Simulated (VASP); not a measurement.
# ScZn in VASP: notebook, part 2 of 2

VASP 6.6.1. Earlier steps stand in the parts before.

## Step 3: Single point, PBEsol

File INCAR:

```
SYSTEM = ScZn
  ALGO = Normal
  EDIFF = 1E-6
  ENCUT = 500
  GGA = PS
  GGA_COMPAT = .False.
  ISIF = 2
  ISMEAR = 0
  LASPH = .True.
  LCHARG = .False.
  LREAL = .False.
  LWAVE = .False.
  NBANDS = 18
  NELM = 120
  PREC = Accurate
  SIGMA = 0.1
```

File KPOINTS:

```
k-points
0
Gamma
  9 9 9
  0 0 0
```

File POSCAR:

```
ScZn
1.0
    3.3500000000      0.0000000000      0.0000000000
    0.0000000000      3.3500000000      0.0000000000
    0.0000000000      0.0000000000      3.3500000000
Sc Zn
1 1
Direct
    0.0000000000      0.0000000000     -0.0149253731
    0.5000000000      0.5000000000      0.5000000000
```

Potentials or basis: VASP PAW PBE potentials, release 64 (Sc_sv, Zn).

Run with:

```sh
$ cat potpaw_PBE.64/Sc_sv/POTCAR potpaw_PBE.64/Zn/POTCAR > POTCAR
$ mpirun -np 1 vasp_std > vasp.out
```

OUTCAR:

```text
SYSTEM = ScZn
   EDIFF = 1E-6
   ENCUT = 500
   GGA = PS
   ISIF = 2
   ISMEAR = 0
   LASPH = .True.
   LREAL = .False.
   NELM = 120
   PREC = Accurate

 ion  position               nearest neighbor table
   1  0.000  0.000  0.985-   2 2.87   2 2.87   2 2.87   2 2.87   2 2.93   2 2.93   2 2.93   2 2.93

   2  0.500  0.500  0.500-   1 2.87   1 2.87   1 2.87   1 2.87   1 2.93   1 2.93   1 2.93   1 2.93

  LATTYP: Found a simple cubic cell.
 ALAT       =     3.3500000000

  Lattice vectors:

 A1 = (   3.3500000000,   0.0000000000,   0.0000000000)
 A2 = (   0.0000000000,   3.3500000000,   0.0000000000)
 A3 = (   0.0000000000,   0.0000000000,   3.3500000000)

Analysis of symmetry for initial positions (statically):
=====================================================================
 Subroutine PRICEL returns:
 Original cell was already a primitive cell.

 Routine SETGRP: Setting up the symmetry group for a
 simple cubic supercell.

 Subroutine GETGRP returns: Found  8 space group operations
 (whereof  8 operations were pure point group operations)
 out of a pool of 48 trial point group operations.

The static configuration has the point symmetry C_4v.

Analysis of symmetry for dynamics (positions and initial velocities):
=====================================================================
 Subroutine PRICEL returns:
 Original cell was already a primitive cell.

 Routine SETGRP: Setting up the symmetry group for a
 simple cubic supercell.

 Subroutine GETGRP returns: Found  8 space group operations
 (whereof  8 operations were pure point group operations)
 out of a pool of 48 trial point group operations.

The dynamic configuration has the point symmetry C_4v.

 Subroutine INISYM returns: Found  8 space group operations
 (whereof  8 operations are pure point group operations),
 and found     1 'primitive' translations

----------------------------------------------------------------------------------------

                                     Primitive cell

  volume of cell :      37.5954
[... 108 lines left out ...]
     AMIX     =   0.40;   BMIX     =  1.00
     AMIX_MAG =   1.60;   BMIX_MAG =  1.00
  volume/ion in A,a.u.               =      18.80       126.85
  Fermi-wavevector in a.u.,A,eV,Ry     =   1.389758  2.626263 26.278678  1.931428
  Thomas-Fermi vector in A             =   2.513758
   LORBIT       =      0    0 simple, 1 ext, 2 COOP (PROOUT), +10 PAW based schemes
   GGA     = PS    functional components
   LHFCALC =     F    Hartree Fock is set to
   AEXX    =    0.0000 exact exchange contribution
   IVDW    =     0    specifies the selected vdW correction
   LEPSILON=     F    determine dielectric tensor
   LRPA    =     F    only Hartree local field effects (RPA)
 non-spin polarized calculation
 Gauss-broadening in eV      SIGMA  =   0.10
  energy-cutoff  :      500.00
  volume of cell :       37.60
 maximum number of plane-waves:       965
   NGX = 13   NGY = 13   NGZ = 13

 number of electron      22.9999982 magnetization

 Free energy of the ion-electron system (eV)
  ---------------------------------------------------
  ext. energy  EPLUGINS =         0.00000000
  ---------------------------------------------------
  free energy    TOTEN  =        -8.94526912 eV

  energy without entropy =       -8.93644960  energy(sigma->0) =       -8.94085936

 E-fermi :   3.5037     XC(G=0): -10.9302

 val. band max:        3.4529940355   @ k =   0.2222   0.2222   0.3333
 cond. band min:       3.5201172067   @ k =   0.0000   0.0000   0.1111
 fundamental gap:      0.0671231712
 Fermi energy:         3.5036770380

 k-point     1 :       0.0000    0.0000    0.0000
  band No.  band energies     occupation
      1     -45.9475      2.00000
      2     -24.5829      2.00000
      3     -24.5829      2.00000
      4     -24.5826      2.00000
      5      -4.0915      2.00000
      6      -3.6056      2.00000
[... 481 lines left out ...]
      5      -3.5229      2.00000
      6      -3.4756      2.00000
[... 10 lines left out ...]
     17       9.2755      0.00000
     18      12.4924      0.00000

 [... further k-points ...]

------------------------ aborting loop because EDIFF is reached ----------------------------------------

  FORCE on cell =-STRESS in cart. coord.  units (eV):
  Direction    XX          YY          ZZ          XY          YZ          ZX
  --------------------------------------------------------------------------------------
  -------------------------------------------------------------------------------------
  Total       -0.7338711     -0.7338711     -0.7419937      0.0000000     -0.0000000      0.0000000
  in kB      -31.2749024    -31.2749024    -31.6210559      0.0000000     -0.0000000      0.0000000
  external PRESSURE =     -31.3902869 kB  Pullay stress =       0.0000000 kB

 VOLUME and BASIS-vectors are now :
 -----------------------------------------------------------------------------
  energy-cutoff  :      500.00
  volume of cell :       37.60
      direct lattice vectors                 reciprocal lattice vectors
     3.350000000  0.000000000  0.000000000     0.298507463  0.000000000  0.000000000
     0.000000000  3.350000000  0.000000000     0.000000000  0.298507463  0.000000000
     0.000000000  0.000000000  3.350000000     0.000000000  0.000000000  0.298507463

 POSITION                                       TOTAL-FORCE (eV/Angst)
 -----------------------------------------------------------------------------------
      0.00000      0.00000      3.30000         0.000000     -0.000000      0.173228
      1.67500      1.67500      1.67500        -0.000000      0.000000     -0.173228
 -----------------------------------------------------------------------------------
    total drift:                                0.000000      0.000000     -0.000117

  FREE ENERGIE OF THE ION-ELECTRON SYSTEM (eV)
  ---------------------------------------------------
  free  energy   TOTEN  =        -8.9452691247 eV

  energy  without entropy=       -8.9364496007  energy(sigma->0) =       -8.94085936
```

OSZICAR:

```text
N       E                     dE             d eps       ncg     rms          rms(c)
DAV:   1     0.151549690012E+03    0.15155E+03   -0.10529E+04  2700   0.152E+03
DAV:   2    -0.416943869668E+01   -0.15572E+03   -0.15371E+03  2700   0.386E+02
DAV:   3    -0.100989750197E+02   -0.59295E+01   -0.58742E+01  3512   0.919E+01
DAV:   4    -0.101807581661E+02   -0.81783E-01   -0.81655E-01  3546   0.983E+00
DAV:   5    -0.101826914107E+02   -0.19332E-02   -0.19332E-02  3610   0.142E+00    0.704E+00
DAV:   6    -0.903444321995E+01    0.11482E+01   -0.29397E+00  3522   0.225E+01    0.218E+00
DAV:   7    -0.895787322185E+01    0.76570E-01   -0.37728E-01  3574   0.534E+00    0.855E-01
DAV:   8    -0.894903598365E+01    0.88372E-02   -0.28240E-02  3552   0.238E+00    0.565E-01
DAV:   9    -0.894535626156E+01    0.36797E-02   -0.39343E-03  3022   0.786E-01    0.717E-02
DAV:  10    -0.894528776472E+01    0.68497E-04   -0.10796E-03  3526   0.354E-01    0.320E-02
DAV:  11    -0.894526965981E+01    0.18105E-04   -0.13287E-04  3504   0.111E-01    0.656E-03
DAV:  12    -0.894526912466E+01    0.53515E-06   -0.32969E-06  3106   0.226E-02
   1 F= -.89452691E+01 E0= -.89408594E+01  d E =-.881952E-02
```

stdout:

```text
POSCAR found type information on POSCAR ScZn
 POSCAR found :  2 types and       2 ions
 scaLAPACK will be used
 -----------------------------------------------------------------------------
|                                                                             |
|                                                                             |
|     You enforced a specific xc type in the INCAR file but a different       |
|     I HOPE YOU KNOW WHAT YOU ARE DOING!                                     |
|                                                                             |
 -----------------------------------------------------------------------------

 LDA part: xc-table for (Slater+PW92), standard interpolation
 POSCAR, INCAR and KPOINTS ok, starting setup
 FFT: planning ... GRIDC
 FFT: planning ... GRID_SOFT
 FFT: planning ... GRID
 WAVECAR not read
 entering main loop
```

Wall time 23 s (1 thread of AMD EPYC 7R13 (Zen 3), shared host); peak memory 0.14 GiB.

What came out:

```yaml
Free_energy: -8.9453 eV
Pressure: -3.1 GPa
Largest_force: 0.173 eV/Å
Band_gap_on_the_k_mesh: zero (an odd number of electrons rules out a gap without spin polarisation)
```

Forces on the atoms (eV/Å):
```
Sc   0.000  0.000  0.173
Zn   0.000  0.000 -0.173
```

Levels at points of the mesh, in eV from the Fermi level:
```csv
k point,band 9,band 10,band 11,band 12,band 13,band 14
"(0.00, 0.00, 0.00)",-6.82,-6.82,0.10,0.10,2.92,2.92
```

Caveat: the cell stands under tension; the PAW data sets were made with another functional, which shifts forces and pressure a little.

## Step 4: Single point, PBEsol

File INCAR:

```
SYSTEM = ScZn
ALGO = Normal ; EDIFF = 1E-6
ENCUT = 500 ; GGA = PS
GGA_COMPAT = .False. ; ISIF = 2
ISMEAR = 0 ; LASPH = .True.
LCHARG = .False. ; LREAL = .False.
LWAVE = .False. ; NBANDS = 18
NELM = 120 ; PREC = Accurate
SIGMA = 0.1
```

KPOINTS is that of step 3.

Changes to POSCAR since step 3:

```diff
@@ -8,3 +8,3 @@
 Direct
-    0.0000000000      0.0000000000     -0.0149253731
+    0.0000000000      0.0000000000     -0.0074626866
     0.5000000000      0.5000000000      0.5000000000
```

Run with:

```sh
$ cat potpaw_PBE.64/Sc_sv/POTCAR potpaw_PBE.64/Zn/POTCAR > POTCAR
$ mpirun -np 1 vasp_std > vasp.out
```

Run time: 24 s. Hardware: 1 thread of AMD EPYC 7R13 (Zen 3), shared host; peak memory 0.14 GiB.

The run converged. Its results:

- Free energy: -8.9485 eV
- Pressure: -3.2 GPa
- Largest force: 0.087 eV/Å
- Band gap on the k mesh: zero (an odd number of electrons rules out a gap without spin polarisation)

Forces in eV/Å, atoms in the order of the input:
```
Sc   0.000  0.000  0.087
Zn   0.000  0.000 -0.087
```

Levels at points of the mesh, in eV from the Fermi level:
| k point | band 9 | band 10 | band 11 | band 12 | band 13 | band 14 |
| --- | --- | --- | --- | --- | --- | --- |
| (0.00, 0.00, 0.00) | -6.82 | -6.82 | 0.10 | 0.10 | 2.92 | 2.92 |

Caveat: the cell stands under tension; the PAW data sets were made with another functional, which shifts forces and pressure a little.

## Step 5: Overview

```csv
cell,gap on the mesh (eV),pressure (GPa),largest force (eV/Å)
"as given, atomic positions A",none,-3.2,-
"as given, atomic positions B",none,-3.1,0.17
"as given, atomic positions C",none,-3.2,0.09
```

Alike in all rows: task single point; level PBEsol; potentials or basis VASP PAW PBE potentials, release 64 (Sc_sv, Zn); no spin polarisation; k mesh 9 × 9 × 9; cutoff (eV) 500; smearing gaussian 0.1 eV.

Caveats: the cell stands under tension; the PAW data sets were made with another functional, which shifts forces and pressure a little.

Absolute energies hang on the potentials; compare differences alone.

The gap in the log of VASP goes by the Fermi energy; the results here count the filled bands.